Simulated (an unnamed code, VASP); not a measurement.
# Cross-check of Fe2B between VASP and the unnamed code, part 2 of 2

One calculation is typed for both programs; each brings its own data sets and cutoff. How far apart do they land?

VASP 6.6.1 and the unnamed code.

So far: The starting structure; VASP: single point, PBE, DFT+U.

The database entry behind the starting cell is an old determination (1930), so it need not match the best structure at ambient conditions.

### Step 3. The unnamed code: single point, PBE, DFT+U

Level of this step: the unnamed code beside VASP: Kohn-Sham DFT, plane waves, PBE, DFT+U (unnamed code).

The unnamed code runs on its default PAW (the set named soft_2) files.

The same cell, functional, mesh and smearing now go to the unnamed code, which takes its cutoff from its data sets.

input.yaml

```yaml
crystal:
  lattice:
    - [-2.549, 2.549, 2.12]
    - [2.549, -2.549, 2.12]
    - [2.549, 2.549, -2.12]
  atoms:
    - { symbol: Fe, position: [0.9667, 0.6333, 0.0] }
    - { symbol: Fe, position: [0.0333, 0.0333, 0.6666] }
    - { symbol: Fe, position: [0.6333, 0.9667, 0.0] }
    - { symbol: Fe, position: [0.3667, 0.3667, 0.3334] }
    - { symbol: B, position: [0.5, 0.5, 0.0] }
    - { symbol: B, position: [0.0, 0.0, 0.0] }
hamiltonian:
  xc: pbe
  pseudopotentials: { kind: paw }
  hubbard: { sites: [{ species: Fe, l: d, u_eff: 4.0 }] }
kpoints:
  mp_grid: { grid: [5, 5, 5] }
scf:
  occupations: { method: gaussian, width: 0.05 }
  n_extra_bands: 5
output:
  forces: true
  stress: true
  eigenvalues: true
  write_density: true
  write_potential: true
  elf: true
  volumetric_format: npy
```

On the command line:

```bash
$ dft run input.yaml --threads 4 --pin off --max-ram 9216MiB --backend cpu --events-out ev --progress --plain --runs-dir out
```

Numbers of over 12 decimals in the logs are rounded to 6 here.

The program printed:

```text
Fe: projections on atomic orbitals take those of the free atom [Ne] 3s2 3p6 3d6 4s2, of charge +0.00 (hamiltonian.pseudopotentials.projection_atoms); the dataset's partial waves leave at most 1.1e-6 of an orbital's norm unspanned inside its sphere
B: projections on atomic orbitals take those of the free atom [He] 2s2 2p1, of charge +0.00 (hamiltonian.pseudopotentials.projection_atoms); the dataset's partial waves leave at most 3.0e-9 of an orbital's norm unspanned inside its sphere
scf.n_extra_bands = 5 over 35 filled bands (N_el = 70.0): the run solves 40 bands
Engine: dft, aarch64-unknown-linux-gnu
Pseudopotentials: kind: paw
Pseudopotential: Fe, paw, valence charge 16, recommended cutoff 420 eV (normal), Fe.paw
Pseudopotential: B, paw, valence charge 3, recommended cutoff 420 eV (normal), B.paw
Functional definition: PBE
  parameter kappa = 0.804
  parameter beta = 0.066725
  exchange = pbe_x(kappa = kappa, mu = beta*pi^2/3)
  correlation = pbe_c(beta = beta)
Crystal: 6 atoms, lattice volume = 55.098 Å³
Basis set: ecut = 420 eV, 1039 PW (Γ), exchange–correlation on 60×60×60 points (8 copies of the dense FFT grid, shifted against one another)
Bands: 40, of which v1, the nominal top of the filled ones, is band 35 counted from 1 (34 counted from 0)
Symmetry: 8 space group operations
Space group: I-42m (ITA 121), of the structure as read, at distance tolerance 3.8e-5 Å
k-points: 18 of 125 (time reversal used)
Non-local potential: Fe, projectors of the file, l = 0: 3, l = 1: 2, l = 2: 3, l = 3: 1
Non-local potential: B, projectors of the file, l = 0: 2, l = 1: 2, l = 2: 1
PAW form: soft (Blöchl's): semilocal exchange-correlation on the pseudo side does not see the compensation charge
PAW one-centre angular grid: Fe, 590 points (default); XC on 64 Gauss nodes
PAW one-centre angular grid: B, 110 points (default); XC on 64 Gauss nodes
Initial density: superposition of atomic densities (chi_scale 0.1, normalization cell, long waves of neutral atoms under a Hubbard term (reshape's long-wave potential 0.00 eV rms, cloud 2.16 Å wide))
Initial wavefunctions: pseudopotential atomic-orbital guess
Functional: x = pbe(κ = 0.804, μ = 0.219515), c = pbe(β = 0.066725)
SCF iter   1: F=—  HF=-18209.676237 eV  |F-HF|=—  |Δ(HF+E_count)|=         —  Δρ=1.71e-1  dr2=2.63e1  ethr=3.10e-3  ⟨swp⟩=6.1  Hψ=2656  notcnv=0
preconditioner: auto → Kerker (q_TF=auto, 2.839 Å⁻¹)  [metal: Δε(μ)=0.015 eV  Ē_g=5.065 eV  σ=0.050 eV  W_gap=0.17  n_scr=16 (ndim 8)  ℏωp=30.8 eV  f_vac=0.000  D(μ)=10.45/eV (n_scr^D=182)]
SCF iter   2: F=—  HF=-18204.702244 eV  |F-HF|=—  |Δ(HF+E_count)|=    4.97e0  Δρ=8.67e-2  dr2=7.35e0  ethr=3.10e-3  ⟨swp⟩=3.1  Hψ=1658  notcnv=0  defer=1
SCF iter   3: F=—  HF=-18203.900885 eV  |F-HF|=—  |Δ(HF+E_count)|=   8.01e-1  Δρ=7.30e-2  dr2=1.98e0  ethr=3.10e-3  ⟨swp⟩=3.4  Hψ=1575  notcnv=0  defer=3
SCF iter   4: F=—  HF=-18203.426351 eV  |F-HF|=—  |Δ(HF+E_count)|=   4.75e-1  Δρ=2.65e-2  dr2=3.71e-1  ethr=2.83e-3  ⟨swp⟩=3.7  Hψ=1480  notcnv=0  defer=2
SCF iter   5: F=—  HF=-18203.378891 eV  |F-HF|=—  |Δ(HF+E_count)|=   4.75e-2  Δρ=9.09e-3  dr2=3.41e-2  ethr=5.29e-4  ⟨swp⟩=2.6  Hψ=1167  notcnv=0  defer=7
SCF iter   6: F=—  HF=-18203.381127 eV  |F-HF|=—  |Δ(HF+E_count)|=   2.24e-3  Δρ=4.71e-3  dr2=8.36e-3  ethr=4.87e-5  ⟨swp⟩=2.1  Hψ=1078  notcnv=0  defer=7
SCF iter   7: F=—  HF=-18203.380546 eV  |F-HF|=—  |Δ(HF+E_count)|=   5.82e-4  Δρ=1.74e-3  dr2=1.11e-3  ethr=1.19e-5  ⟨swp⟩=2.3  Hψ=1284  notcnv=0  defer=7
SCF iter   8: F=—  HF=-18203.380600 eV  |F-HF|=—  |Δ(HF+E_count)|=   5.41e-5  Δρ=3.20e-4  dr2=2.06e-5  ethr=1.59e-6  ⟨swp⟩=2.1  Hψ=1023  notcnv=0  defer=7
SCF iter   9: F=—  HF=-18203.380598 eV  |F-HF|=—  |Δ(HF+E_count)|=   1.44e-6  Δρ=2.03e-4  dr2=1.24e-5  ethr=2.94e-8  ⟨swp⟩=2.2  Hψ=1288  notcnv=0  defer=7
SCF iter  10: F=—  HF=-18203.380599 eV  |F-HF|=—  |Δ(HF+E_count)|=   1.04e-6  Δρ=4.40e-5  dr2=5.39e-7  ethr=1.77e-8  ⟨swp⟩=2.0  Hψ=1032  notcnv=0  defer=7
SCF iter  11: F=—  HF=-18203.380600 eV  |F-HF|=—  |Δ(HF+E_count)|=   3.11e-7  Δρ=1.77e-5  dr2=1.05e-7  ethr=1.43e-10  ⟨swp⟩=12.8  Hψ=6012  notcnv=0
SCF iter  12: F=-18203.380600 eV  HF=-18203.380600 eV  |F-HF|=4.99e-9  |Δ(HF+E_count)|=   1.77e-8  Δρ=5.63e-6  dr2=1.13e-8  ethr=1.43e-10  ⟨swp⟩=10.6  Hψ=5497  notcnv=0
SCF 1 converged in 12 iterations: F = -18203.380600 eV  dr2 = 1.13e-8
  greatest PAW one-centre occupation: 1.004 electrons in one spin orbital (limit 2), on the Fe atom at site 2 (counted from 0), in its partial waves of l = 1
SCF converged after 12 iterations
Free energy (F): -18203.380600 eV
Harris-Foulkes:  -18203.380600 eV  (|F-HF|=4.99e-9)
Internal energy: -18203.375920 eV  (E = F + TS)
E sigma→0 (E₀):  -18203.378260 eV
Entropy (-TS):   -0.004679 eV (-0.780 meV/atom)
Fermi energy:    17.307718 eV
--- Per-component energies (eV) ---
  E_band       = -873.836963
  E_kinetic    = 1579.875285
  E_local      = -9847.659267  (includes V_loc(G=0)·N_el)
  E_nonlocal   = 915.859608
  E_hartree    = 4219.683984
  E_xc         = -550.615129
  E_vxc        = -702.999510  (∫ρ·V_xc dr)
  E_hubbard    = 14.508487  (on-site DFT+U / exact-exchange correction)
  E_vhub       = -28.090914  (the Hubbard potential's part of the band-sum identity)
  E_paw        = -5639.696555  (= ΣΔE_a)
  E_vpaw       = -1230.203966  (= ΣTr[D̂ρ^β])
  E_aug_tail   = 0.003858  (compensation charges beyond the density's cutoff)
  E_ewald      = -8895.336190
  E_smearing   = -0.004679  (= −TS)
  E_closure    = -0.000000  (closes the sum)
  Σ components = -18203.380600   (vs F -18203.380600, Δ=0.00e0)
--- Forces (eV/Å), atoms counted from 1 ---
  atom   1  Fe    -9.28415687     9.28415687    -6.58250402
  atom   2  Fe    -9.28415687    -9.28415687     6.58250402
  atom   3  Fe     9.28415687    -9.28415687    -6.58250402
  atom   4  Fe     9.28415687     9.28415687     6.58250402
  atom   5  B      0.00000000     0.00000000    -0.00000000
  atom   6  B      0.00000000     0.00000000     0.00000000
  max |Σ_I F_I| component: 1.80e-15 eV/Å
--- Stress (GPa, compression-positive) ---
       82.457248       0.000000       0.000000
       -0.000000      82.457248      -0.000000
        0.000000       0.000000     148.930347
  P = ⅓ Tr σ = 104.6149 GPa (1046.149 kbar)
--- Band table (eV; the first three rows and the last of 18) ---
  k-point 0: bands = [... 31 lower, 16.0963, 16.0963, 16.9256, 16.9256, 17.0214, 17.5054, 19.9919, 19.9919, ... 1 higher]
  k-point 1: bands = [... 31 lower, 15.9996, 16.2850, 16.7076, 16.8728, 17.1919, 17.8739, 18.8361, 20.2160, ... 1 higher]
  k-point 2: bands = [... 31 lower, 16.0352, 16.3842, 16.5000, 17.0839, 17.3272, 18.1877, 18.3225, 19.1991, ... 1 higher]
  k-point 17: bands = [... 31 lower, 16.0003, 16.2836, 16.5980, 17.5711, 17.8530, 18.0537, 18.4596, 18.5877, ... 1 higher]
Occupation matrices written to <dir>
```

Run time: 3.4 s. Hardware: 4 threads of Arm Neoverse V1, shared host; peak memory 0.36 GiB.

The run ends at a pressure of 104.61 GPa, with forces up to 15 eV/Å.

### Step 4. Side by side

Known differences besides the PAW data sets themselves: U acts on the PAW sphere in VASP and on atomic orbitals in the unnamed code, so only states and trends compare; the data sets hold 70 valence electrons in the unnamed code (default PAW (the set named soft_2) files) and 38 in VASP; the cutoff is 420 eV in the unnamed code and 390 eV in VASP. Total energies have different zeros and are not compared.

The two programs side by side:

```csv
quantity,unnamed code,VASP,difference
pressure (GPa),104.61,96.51,+8.11
```

Forces (eV/Å; atoms numbered as in POSCAR):

```
atom        unnamed x, y, z           VASP x, y, z
 Fe1  -9.284, 9.284, -6.583  -9.097, 9.097, -6.583
 Fe2  -9.284, -9.284, 6.583  -9.097, -9.097, 6.583
 Fe3  9.284, -9.284, -6.583  9.097, -9.097, -6.583
 Fe4    9.284, 9.284, 6.583    9.097, 9.097, 6.583
  B5    0.000, 0.000, 0.000    0.000, 0.000, 0.000
  B6    0.000, 0.000, 0.000    0.000, 0.000, 0.000
```

The forces differ by 125 meV/Å r.m.s., which is 1.8 % of the r.m.s. force of 6.81 eV/Å (both taken over all components). The unnamed code's pressure holds a Pulay correction of 0.30 GPa; VASP's holds none.

### Step 5. Outcome

```yaml
r_m_s_force_difference_single_point_pbe_dft_u: 1.8 % of the r.m.s. force
```

The r.m.s. force difference is 1.8 % of the r.m.s. force (single point, PBE, DFT+U), within the 3 % picked in this series as the mark of a large difference. How closely two codes agree says nothing of how well the functional describes the real material.

[Lines on the potential files, build, host, timing and source positions are cut from VASP's logs without a mark.]

[Logs are printed without paths, hosts, clocks, repeated set-up lines and the standing remarks that a program may print on its own settings, such as how far it seeks lower states.]

[Hosts, paths, dates, database ids (printed as entryN), source tags and the programs' standing remarks are cut or masked in the printed files.]
